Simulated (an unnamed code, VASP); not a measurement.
# Cross-check of HfO2 between VASP and the unnamed code, part 2 of 2

Aim: how closely do two programs agree when they are given the same cell, functional and k mesh?

VASP 6.6.1 and the unnamed code.

So far. Step 2 (unnamed code: single point, PBE): The run ends at a pressure of -2.46 GPa. Step 6 (unnamed code: single point, LDA): The run ends at a pressure of -16.55 GPa.

## 10. VASP: single point, PBE, spin-orbit coupling

Level of this step: PBE, spin-orbit coupling; plane waves and PAW (Hf_pv, O) (VASP).

With cell and atoms fixed, the geometry can't cause a difference; cores, projectors, grids and the points listed under the comparison can.

INCAR reads:

```
SYSTEM = HfO2
PREC = Accurate
ENCUT = 520
EDIFF = 1E-07
NELM = 100
ISMEAR = 0
SIGMA = 0.05
LREAL = .FALSE.
ALGO = Normal
GGA = PE
LNONCOLLINEAR = .TRUE.
MAGMOM = 0 0 0 0 0 0 0 0 0
NBANDS = 56
GGA_COMPAT = .FALSE.
LASPH = .TRUE.
LSORBIT = .TRUE.
LMAXMIX = 4
LWAVE = .FALSE.
LCHARG = .FALSE.
KPAR = 4
LOPTICS = .TRUE.
NEDOS = 2000
CSHIFT = 0.2
```

POSCAR reads:

```
HfO2
1.0
    0.0000000000      2.5575000000      2.5575000000
    2.5575000000      0.0000000000      2.5575000000
    2.5575000000      2.5575000000      0.0000000000
Hf O
1 2
Direct
    0.0000000000      0.0000000000      0.0000000000
    0.7500000000      0.7500000000      0.7500000000
    0.2500000000      0.2500000000      0.2500000000
```

KPOINTS reads:

```
Automatic mesh
0
Gamma
8 8 8
0 0 0
```

The projector-augmented-wave data sets are Hf_pv and O (PBE family, release 64).

Command:

```bash
$ mpirun -np 4 vasp_ncl
```

Numbers of over 12 decimals in the logs are rounded to 6 here.

Output:

```text
[... set-up lines as in an earlier step ...]
 entering main loop
       N       E                     dE             d eps       ncg     rms          rms(c)
DAV:   1     0.110293698598E+03    0.11029E+03   -0.10796E+04  3248   0.784E+02
DAV:   2    -0.304889495532E+02   -0.14078E+03   -0.13346E+03  3848   0.248E+02
DAV:   3    -0.366814537667E+02   -0.61925E+01   -0.61340E+01  3872   0.425E+01
DAV:   4    -0.367105157180E+02   -0.29062E-01   -0.29059E-01  3576   0.296E+00
[...]
DAV:  14    -0.308572039551E+02   -0.10926E-05   -0.21461E-06  3696   0.108E-02    0.253E-02
DAV:  15    -0.308572043379E+02   -0.38281E-06   -0.63998E-07  3592   0.383E-03    0.232E-03
DAV:  16    -0.308572043588E+02   -0.20919E-07   -0.24517E-08  3080   0.827E-04
   1 F= -.30857204E+02 E0= -.30857204E+02  d E =-.177850E-12  mag=     0.0000     0.0000     0.0000
 optical routines
 imaginary and real dielectric function
 recalculating local potential from charge density
 direction            1
 direction            2
 direction            3
```

From OUTCAR (step 10):

```text
  Total       -1.2247470     -1.2247470     -1.2247470      0.0000000     -0.0000000     -0.0000000
  in kB      -58.6516230    -58.6516230    -58.6516230      0.0000000     -0.0000000     -0.0000000
  external PRESSURE =     -58.6516230 kB  Pullay stress =       0.0000000 kB

 POSITION                                       TOTAL-FORCE (eV/Angst)
 -----------------------------------------------------------------------------------
      0.00000      0.00000      0.00000         0.000000     -0.000000      0.000000
      3.83625      3.83625      3.83625        -0.000000     -0.000000     -0.000000
      1.27875      1.27875      1.27875         0.000000      0.000000      0.000000
 -----------------------------------------------------------------------------------
    total drift:                                0.000000      0.000000      0.000000

  FREE ENERGIE OF THE ION-ELECTRON SYSTEM (eV)
  ---------------------------------------------------
  free  energy   TOTEN  =       -30.8572043588 eV

  energy  without entropy=      -30.8572043588  energy(sigma->0) =      -30.85720436

[... 1 part as in an earlier step ...]

[... 2 further parts left out ...]
[key lines of the parts left out:]
E-fermi :   4.2777
```

## 11. The unnamed code: single point, PBE, spin-orbit coupling

The same cell, functional, mesh and smearing now go to the unnamed code, which takes its cutoff from its data sets.

input.yaml reads:

```yaml
crystal:
  lattice:
    - [0.0, 2.5575, 2.5575]
    - [2.5575, 0.0, 2.5575]
    - [2.5575, 2.5575, 0.0]
  atoms:
    - { symbol: Hf, position: [0.0, 0.0, 0.0] }
    - { symbol: O, position: [0.75, 0.75, 0.75] }
    - { symbol: O, position: [0.25, 0.25, 0.25] }
hamiltonian:
  xc: pbe
  pseudopotentials: { kind: paw_fr }
magnetization:
  noncollinear: true
  spin_orbit: true
kpoints:
  mp_grid: { grid: [8, 8, 8] }
scf:
  occupations: { method: gaussian, width: 0.05 }
  n_extra_bands: 8
output:
  forces: true
  stress: true
  eigenvalues: true
  write_density: true
  write_potential: true
  elf: true
  volumetric_format: npy
```

Command:

```bash
$ dft run input.yaml --threads 2 --pin off --max-ram 4608MiB --backend cpu --events-out ev --progress --plain --runs-dir out
```

Output:

```text
[...]
non-collinear run that drives no moment, with spin-orbit: no starting moment large enough to seed its density (crystal.atoms[].spin), no starting occupations that ask for one, no magnetisation constraint and no magnetic field, so the semilocal B_xc is pinned to zero
Crystal: 3 atoms, lattice volume = 33.456 Å³
[...]
k-point 1: bands = [... 34 lower, 14.6155, 14.6155, 14.6934, 14.6934, 19.6029, 19.6029, 19.6432, 19.6432, ... 4 higher]
  k-point 2: bands = [... 34 lower, 14.0733, 14.0733, 14.2010, 14.2010, 19.9532, 19.9532, 20.0936, 20.0936, ... 4 higher]
  k-point 28: bands = [... 34 lower, 14.1274, 14.1274, 15.3242, 15.3242, 20.2247, 20.2247, 20.5330, 20.5330, ... 4 higher]
[key lines of the parts left out:]
SCF converged after 8 iterations
Magnetization: |M| = 0.0000 μB,  M = (+0.0000, +0.0000, +0.0000) μB
Free energy (F): -16880.020217 eV
Fermi energy:    17.387110 eV
P = ⅓ Tr σ = -2.6729 GPa (-26.729 kbar)
```

The job ended after 3.7 s (2 threads of Intel Xeon Platinum 8375C at 2.90GHz (Ice Lake), shared host; peak memory 0.54 GiB; 6.9 s of CPU time).

The run ends at a pressure of -2.67 GPa.

## 12. Comparison

What differs besides the data sets and the points named for the pairs above, as far as they apply: spin-orbit coupling enters by fully relativistic files in the unnamed code and inside the spheres in VASP; the data sets hold 38 valence electrons in the unnamed code (fully relativistic PAW (standard-fr) files) and 22 in VASP. Total energies have different zeros and are not compared.

Both answers:

```
              quantity  unnamed  VASP  difference
        pressure (GPa)   -2.67  -5.87       +3.19
gap on the k mesh (eV)   3.723  3.712      +0.012
```

The unnamed code's pressure holds a Pulay correction of 0.86 GPa; VASP's holds none.

## 13. What moves the difference

The difference is large enough to ask for its cause, so further runs change the set-up of one program at a time, as the table lists.

```
                                        run  difference in pressure (GPa)
                                   as above                           3.2
   unnamed's larger PAW set (cutoff 900 eV)                           3.2
norm-conserving potentials (cutoff 1143 eV)                           1.1
```

Wall times of the further runs, in the table's order: the unnamed code 11 s and the unnamed code 5.1 s, on 2 threads of Intel Xeon Platinum 8375C at 2.90GHz (Ice Lake), shared host.

## 14. What came out

```json
{"difference in pressure (single point, PBE)": "3.5 GPa", "difference in pressure (single point, LDA)": "2.4 GPa", "difference in pressure (single point, PBE, spin-orbit coupling)": "3.2 GPa"}
```

In words: The difference in pressure is 3.5 GPa (single point, PBE), beyond the 1 GPa picked in this series as the mark of a large difference. For single point, PBE: no further run halves the difference in pressure; only the unnamed code's side was varied, and the unnamed code's runs with other potentials lie closer to each other than to VASP, which for this quantity points to VASP's side; this was not tested here. For single point, LDA: no further run halves the difference in pressure; only the unnamed code's side was varied. For single point, PBE, spin-orbit coupling: with norm-conserving potentials (cutoff 1143 eV) the difference in pressure shrinks in size, from 3.2 to 1.1 GPa. 1 further run on this material is not shown. How closely two codes agree says nothing of how well the functional describes the real material.

[Lines on the potential files, build, host, timing and source positions are cut from VASP's logs without a mark.]

[Logs are printed without paths, hosts, clocks, repeated set-up lines and the standing remarks that a program may print on its own settings, such as how far it seeks lower states.]

[Hosts, paths, dates, database ids (printed as entryN), source tags and the programs' standing remarks are cut or masked in the printed files.]
